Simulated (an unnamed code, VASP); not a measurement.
# AlAs: VASP beside the unnamed code, part 2 of 2

Wanted: the spread between two codes on one cell, functional and k mesh. The cell is taken from a series of runs on this material, whose earlier steps may have relaxed, scaled, displaced or heated it; both programs get it as it stands.

VASP 6.6.1 and the unnamed code.

So far: Set-up; VASP: zone-centre phonons, PBE.

### Step 3. The unnamed code: zone-centre phonons, PBE

Level of this step: the unnamed code beside VASP: Kohn-Sham DFT, plane waves, PBE (unnamed code).

The unnamed code runs on its PAW soft_1 files.

The same cell, functional and mesh now go to the unnamed code, which takes its cutoff from its data sets.

The input, input.yaml:

```yaml
crystal:
  lattice:
    - [-0.0560580797, 2.8652415867, 2.8652415867]
    - [2.8652415867, -0.0560580797, 2.8652415867]
    - [2.8652415867, 2.8652415867, -0.0560580797]
  atoms:
    - { symbol: Al, position: [0.0013182744, 0.0013182744, 0.0013182744] }
    - { symbol: As, position: [0.7486817256, 0.7486817256, 0.7486817256] }
kpoints:
  mp_grid: { grid: [12, 12, 12] }
hamiltonian:
  xc: pbe
  pseudopotentials: { kind: paw, paw: { folder: soft_1 } }
scf:
  occupations: { method: fixed }
output:
  eigenvalues: true
phonons:
  method: dfpt
  dielectric: true
  rigid_motions: translations
```

Launch:

```sh
dft run input.yaml --threads 4 --pin off --max-ram 10240MiB --backend cpu --events-out ev --progress --plain --runs-dir out
```

Numbers of over 12 decimals in the logs are rounded to 6 here.

The log of the run:

```text
Engine: dft, x86_64-unknown-linux-gnu
Pseudopotentials: kind: paw
Pseudopotential: Al, paw, valence charge 3, recommended cutoff 420 eV (normal), soft_1/Al.paw
Pseudopotential: As, paw, valence charge 15, recommended cutoff 420 eV (normal), soft_1/As.paw
Functional definition: PBE
  parameter kappa = 0.804
  parameter beta = 0.066725
  exchange = pbe_x(kappa = kappa, mu = beta*pi^2/3)
  correlation = pbe_c(beta = beta)
Crystal: 2 atoms, lattice volume = 48.425 Å³
Basis set: ecut = 420 eV, 941 PW (Γ), exchange–correlation on 60×60×60 points (8 copies of the dense FFT grid, shifted against one another)
Bands: 13, of which v1, the nominal top of the filled ones, is band 9 counted from 1 (8 counted from 0)
Symmetry: 6 space group operations
k-points: 476 of 1728 (irreducible under 2 space group operations, time reversal used)
Non-local potential: Al, projectors of the file, l = 0: 2, l = 1: 2, l = 2: 1
Non-local potential: As, projectors of the file, l = 0: 2, l = 1: 2, l = 2: 3, l = 3: 1
PAW form: soft (Blöchl's): semilocal exchange-correlation on the pseudo side does not see the compensation charge
PAW one-centre angular grid: Al, 110 points (default); XC on 64 Gauss nodes
PAW one-centre angular grid: As, 590 points (default); XC on 64 Gauss nodes
Initial density: superposition of atomic densities (chi_scale 0.1, normalization cell, long waves kept (reshape's long-wave potential 0.00 eV rms))
Initial wavefunctions: pseudopotential atomic-orbital guess
Functional: x = pbe(κ = 0.804, μ = 0.219515), c = pbe(β = 0.066725)
SCF iter   1: F=—  HF=-5394.720968 eV  |F-HF|=—  |Δ(HF+E_count)|=         —  Δρ=3.40e-2  dr2=6.42e-1  ethr=3.10e-3  ⟨swp⟩=4.7  Hψ=31812  notcnv=0  defer=840
preconditioner: auto → none  [insulator: Δε(μ)=1.559 eV  Ē_g=9.745 eV  n_scr=14 (ndim 8)  ℏωp=15.1 eV  f_vac=0.000  ε∞_Penn≈3.4]
SCF iter   2: F=—  HF=-5394.616500 eV  |F-HF|=—  |Δ(HF+E_count)|=   1.04e-1  Δρ=1.57e-2  dr2=9.00e-2  ethr=3.10e-3  ⟨swp⟩=2.1  Hψ=11152  notcnv=0  defer=877
SCF iter   3: F=—  HF=-5394.609832 eV  |F-HF|=—  |Δ(HF+E_count)|=   6.67e-3  Δρ=4.28e-3  dr2=1.05e-2  ethr=5.00e-4  ⟨swp⟩=3.0  Hψ=11480  notcnv=0  defer=896
SCF iter   4: F=—  HF=-5394.607197 eV  |F-HF|=—  |Δ(HF+E_count)|=   2.63e-3  Δρ=7.41e-4  dr2=1.41e-4  ethr=5.83e-5  ⟨swp⟩=2.0  Hψ=11439  notcnv=0  defer=939
SCF iter   5: F=—  HF=-5394.607243 eV  |F-HF|=—  |Δ(HF+E_count)|=   4.61e-5  Δρ=2.00e-4  dr2=7.88e-6  ethr=7.83e-7  ⟨swp⟩=2.6  Hψ=9809  notcnv=0  defer=945
SCF iter   6: F=—  HF=-5394.607250 eV  |F-HF|=—  |Δ(HF+E_count)|=   7.47e-6  Δρ=2.18e-5  dr2=1.21e-7  ethr=4.38e-8  ⟨swp⟩=2.0  Hψ=7677  notcnv=0
SCF iter   7: F=—  HF=-5394.607251 eV  |F-HF|=—  |Δ(HF+E_count)|=   1.13e-7  Δρ=1.88e-6  dr2=2.11e-9  ethr=6.73e-10  ⟨swp⟩=2.0  Hψ=10472  notcnv=0
SCF iter   8: F=—  HF=-5394.607251 eV  |F-HF|=—  |Δ(HF+E_count)|=   2.00e-9  Δρ=5.90e-7  dr2=2.17e-10  ethr=1.00e-12  ⟨swp⟩=8.3  Hψ=38246  notcnv=0
SCF iter   9: F=-5394.607251 eV  HF=-5394.607251 eV  |F-HF|=1.82e-12  |Δ(HF+E_count)|=  1.00e-10  Δρ=8.21e-8  dr2=3.60e-12  ethr=1.00e-12  ⟨swp⟩=6.1  Hψ=27071  notcnv=0
SCF 1 converged in 9 iterations: F = -5394.607251 eV  dr2 = 3.60e-12
  greatest PAW one-centre occupation: 0.999 electrons in one spin orbital (limit 2), on the As atom at site 1 (counted from 0), in its partial waves of l = 2
NSCF: frozen V_eff on 5 k-points
DFPT response loops at Γ: preconditioner auto → none (the input reference at scf.mixing.eps_inf says where Resta's filter doesn't serve); β = 0.50; Broyden in place of MSR1
── the response to a field inside a basis, on 12×12×12 k-points: an SCF that follows is theirs, and a resumed run solves both again ──
Bands: 10, of which v1, the nominal top of the filled ones, is band 9 counted from 1 (8 counted from 0)
k-points: 182 of 1728 (time reversal used)
Initial density: handed on by an earlier stage of this run
Initial wavefunctions: pseudopotential atomic-orbital guess (no wavefunctions were taken with the density)
Eigensolver: Dense (182 Hₖ)
SCF iter   1: F=—  HF=-5394.605762 eV  |F-HF|=—  |Δ(HF+E_count)|=         —  Δρ=6.95e-5  dr2=8.49e-7  ethr=1.00e-1
preconditioner: auto → none  [insulator: Δε(μ)=1.555 eV  Ē_g=7.428 eV  n_scr=14 (ndim 8)  ℏωp=15.1 eV  f_vac=0.009  ε∞_Penn≈5.1]
SCF iter   2: F=—  HF=-5394.605763 eV  |F-HF|=—  |Δ(HF+E_count)|=   1.30e-6  Δρ=3.80e-5  dr2=2.81e-7  ethr=4.71e-9
SCF iter   3: F=-5394.605764 eV  HF=-5394.605764 eV  |F-HF|=1.15e-8  |Δ(HF+E_count)|=   5.49e-7  Δρ=8.52e-6  dr2=3.04e-8  ethr=1.56e-9
SCF 1 converged in 3 iterations: F = -5394.605764 eV  dr2 = 3.04e-8
DFPT response loops at Γ: mixed as the last ones told, above
WARN: field response: ε∞ stands inside a basis, on 12×12×12 points; the force constants stand on the 12×12×12 k-mesh, whose period is 12.50 times the interband length at k = (0.0000, 0.0000, 0.0000), direct gap 1.388 eV, under 14: take them and everything formed from them as unconverged, and compare with a denser kpoints.mp_grid
SCF converged after 9 iterations
Free energy (F): -5394.607251 eV
Harris-Foulkes:  -5394.607251 eV  (|F-HF|=1.82e-12)
Internal energy: -5394.607251 eV  (E = F + TS)
E sigma→0 (E₀):  -5394.607251 eV
Fermi energy:    5.562547 eV
--- Per-component energies (eV) ---
  E_band       = -282.096077
  E_kinetic    = 119.114811
  E_local      = -2430.627850  (includes V_loc(G=0)·N_el)
  E_nonlocal   = -383.362312
  E_hartree    = 1315.461673
  E_xc         = -107.482605
  E_vxc        = -102.117066  (∫ρ·V_xc dr)
  E_paw        = -2482.956904  (= ΣΔE_a)
  E_vpaw       = -116.027096  (= ΣTr[D̂ρ^β])
  E_aug_tail   = -0.000007  (compensation charges beyond the density's cutoff)
  E_ewald      = -1424.754057
  E_smearing   = -0.000000  (= −TS)
  E_closure    = -0.000000  (closes the sum)
  Σ components = -5394.607251   (vs F -5394.607251, Δ=0.00e0)
--- Band table (eV; the first three rows and the last of 476) ---
  k-point 0: bands = [... 5 lower, -6.0789, 5.3647, 5.3647, 5.5625, 6.9507, 9.5200, 9.5200, 9.8603]
  k-point 1: bands = [... 5 lower, -6.0172, 4.5793, 5.2996, 5.4720, 7.5490, 9.6361, 9.6470, 9.9561]
  k-point 2: bands = [... 5 lower, -5.8385, 3.3245, 5.1396, 5.2924, 7.9437, 9.9361, 10.1305, 10.3626]
  k-point 475: bands = [... 5 lower, -4.7287, 0.2108, 4.5300, 4.5300, 7.1042, 9.9340, 9.9340, 12.9057]
--- Phonons (Γ-DFPT): 2 representative perturbations + reference, on 476 of 1728 k-points (Σ response iterations 6) ---
  k mesh reduced under 2 symmetry operations, with k and −k counted as one. Each operation leaves every solved perturbation unchanged. A smaller set is not considered because the run solves the response to a homogeneous field
  ASR residual: 3.222e-5 → 0.000e0 eV/Å²; symmetrization residual: 1.285e-6 eV/Å²
  ASR residual per site (eV/Å²): 1.15e-5 3.22e-5
  Γ frequencies (cm⁻¹): 0.00 0.00 0.00 329.98 329.98 339.68
  ε∞ (high-frequency dielectric tensor):
        9.754705    -0.107703    -0.107703
       -0.107703     9.754705    -0.107703
       -0.107703    -0.107703     9.754705
  ε⁰ (static dielectric tensor: ions relaxed, cell fixed):
       11.968253    -0.226861    -0.226861
       -0.226861    11.968253    -0.226861
       -0.226861    -0.226861    11.968253
  ε⁰ − ε∞ (ionic part):
        2.213549    -0.119157    -0.119157
       -0.119157     2.213549    -0.119157
       -0.119157    -0.119157     2.213549
  softest optical mode at Γ: 329.98 cm⁻¹; the repairs (sum rule, projections) moved no ω² at Γ by more than (0.56 cm⁻¹)²
  Born effective charges Z* (e; rows j = field, columns β = displacement):
    site 0:
         2.18765   -0.03915   -0.03915
        -0.03915    2.18765   -0.03915
        -0.03915   -0.03915    2.18765
    site 1:
        -2.18765    0.03915    0.03915
         0.03915   -2.18765    0.03915
         0.03915    0.03915   -2.18765
  Z* charge neutrality: 3.143e-3 e pre-enforcement
  solved inside a basis spanned on kpoints, on 12×12×12 k-points, its susceptibility summed on 16×16×16: ε∞ is read to err by 4.2e-2, Z* by 2.0e-2 e (field_mesh: kpoints solves on kpoints); Z* is corrected for what the basis lacks
  optical modes at Γ without the LO–TO term, one row a degenerate level:
      ω (cm⁻¹)  modes    IR ((D/Å)²/amu)
        329.98      2            11.5337
        339.68      1             5.1746
  optical modes at Γ + LO–TO along q̂ = [1.0000, 0.0000, 0.0000]:
      ω (cm⁻¹)  modes    IR ((D/Å)²/amu)
        329.98      1             5.7669
        336.12      1             5.4319
        369.37      1             5.5095
  optical modes at Γ + LO–TO along q̂ = [0.0000, 1.0000, 0.0000]:
      ω (cm⁻¹)  modes    IR ((D/Å)²/amu)
        329.98      1             5.7669
        336.12      1             5.4319
        369.37      1             5.5095
  optical modes at Γ + LO–TO along q̂ = [0.0000, 0.0000, 1.0000]:
      ω (cm⁻¹)  modes    IR ((D/Å)²/amu)
        329.98      1             5.7669
        336.12      1             5.4319
        369.37      1             5.5095
```

Wall time 40 s (4 threads of Intel Xeon Platinum 8375C at 2.90GHz (Ice Lake), shared host); peak memory 1.3 GiB.

### Step 4. Comparison

Known differences besides the potentials themselves: fixed occupations in the unnamed code, narrow Gaussian smearing in VASP; VASP's response is taken on the typed mesh, the unnamed code refines its own for the field response alone; the data sets hold 18 valence electrons in the unnamed code (on its PAW soft_1 files) and 8 in VASP; the cutoff is 420 eV in the unnamed code and 500 eV in VASP. Total energies have different zeros and are not compared.

Compared:

```tsv
quantity	unnamed code	VASP	difference
ε∞ xx	9.75	9.86	-1.10 %
ε∞ yy	9.75	9.86	-1.10 %
ε∞ zz	9.75	9.86	-1.10 %
Born charge of Al1 (mean of the diagonal) (e)	2.19	2.17	+0.01
Born charge of As2 (mean of the diagonal) (e)	-2.19	-2.17	-0.01
optical mode 1 to 2 (cm⁻¹)	330.0	331.4	-0.41 %
optical mode 3 (cm⁻¹)	339.7	341.0	-0.40 %
```

Modes are paired by rising frequency, not by their patterns, so a pair may set unlike modes beside each other; they are those without the splitting of longitudinal modes.

### Step 5. Results

```json
{
 "r.m.s. difference of the optical zone-centre modes, each program's sorted by frequency (zone-centre phonons, PBE)": "1.4 cm⁻¹",
 "difference in ε∞ xx (zone-centre phonons, PBE)": "-1.1 %"
}
```

**Reading.** The r.m.s. difference of the optical zone-centre modes, each program's sorted by frequency is 1.4 cm⁻¹ (zone-centre phonons, PBE). The data sets hold unlike numbers of valence electrons (18 in the unnamed code and 8 in VASP), so part of the differences may come from the potentials. Among the rows given in per cent, the largest difference of the zone-centre phonons, PBE pair is in ε∞ xx, -1.1 %. Such differences can come from data sets, numerical settings and the points named under the comparisons, not from the functional's error against experiment.

[Lines on the potential files, build, host, timing and source positions are cut from VASP's logs without a mark.]

[Logs are printed without paths, hosts, clocks, repeated set-up lines and the standing remarks that a program may print on its own settings, such as how far it seeks lower states.]

[Hosts, paths, dates, database ids (printed as entryN), source tags and the programs' standing remarks are cut or masked in the printed files.]

[VASP runs that did not converge can be left out without a line of their own.]
